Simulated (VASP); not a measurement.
# CdPd under changes of volume

One of the cells (16.974 Å³/atom); the others are scaled copies at fixed shape and fractional positions:

```
Cd Pd
1.0
     3.04765    0.00000    0.00000
     0.00000    3.04765    0.00000
     0.00000    0.00000    3.65505
Cd Pd
1 1
Direct
  0.00000 0.00000 0.00000
  0.50000 0.50000 0.50000
```

| Property | Result |
| --- | --- |
| Program | VASP 6.6.1 |
| Functional | PBE |
| Potentials or basis | VASP PAW PBE potentials, release 64 (Cd, Pd) |
| Cutoff | 520 eV |
| k mesh | 9 × 9 × 7 |
| Occupations | fermi-dirac, width 0.05 eV |
| Spin | no spin polarisation |

| volume (Å³/atom) | energy over the lowest point (meV/atom) | pressure (GPa) |
| --- | --- | --- |
| 15.643 | ? | ? |
| 15.976 | 62.27 | 13.8 |
| 16.309 | 37.26 | 10.2 |
| 16.974 | 7.56 | 4.2 |
| 17.307 | 1.33 | 1.7 |
| 17.640 | 0.00 | -0.5 |

Question: What does the run at 15.643 Å³/atom give?

Answer: Energy over the lowest point 95.24 meV/atom; pressure 17.9 GPa.

Worked out: A Birch-Murnaghan fit of order 3 (a polynomial in V^(-2/3)) to the other rows has its minimum at 17.57 Å³/atom with B0 = V·E''(V) = 113 GPa and B' = 5.3 at fixed shape and positions, which overstates the stiffness. It gives 95.22 meV/atom at 15.643 Å³/atom, against the run's 95.24, and -dE/dV = 17.9 GPa, against 17.9.

Energies are extrapolated to zero smearing.

Timing: 6 timed runs behind this (PBE equation of state; inputs of 2 atoms) took 15 to 18 s of wall time each (median 18 s), on one MPI rank of Intel Xeon Platinum 8488C (Sapphire Rapids). Launch command: `mpirun -np 1 vasp_std > vasp.out`. The hosts were shared, so the times are rough.
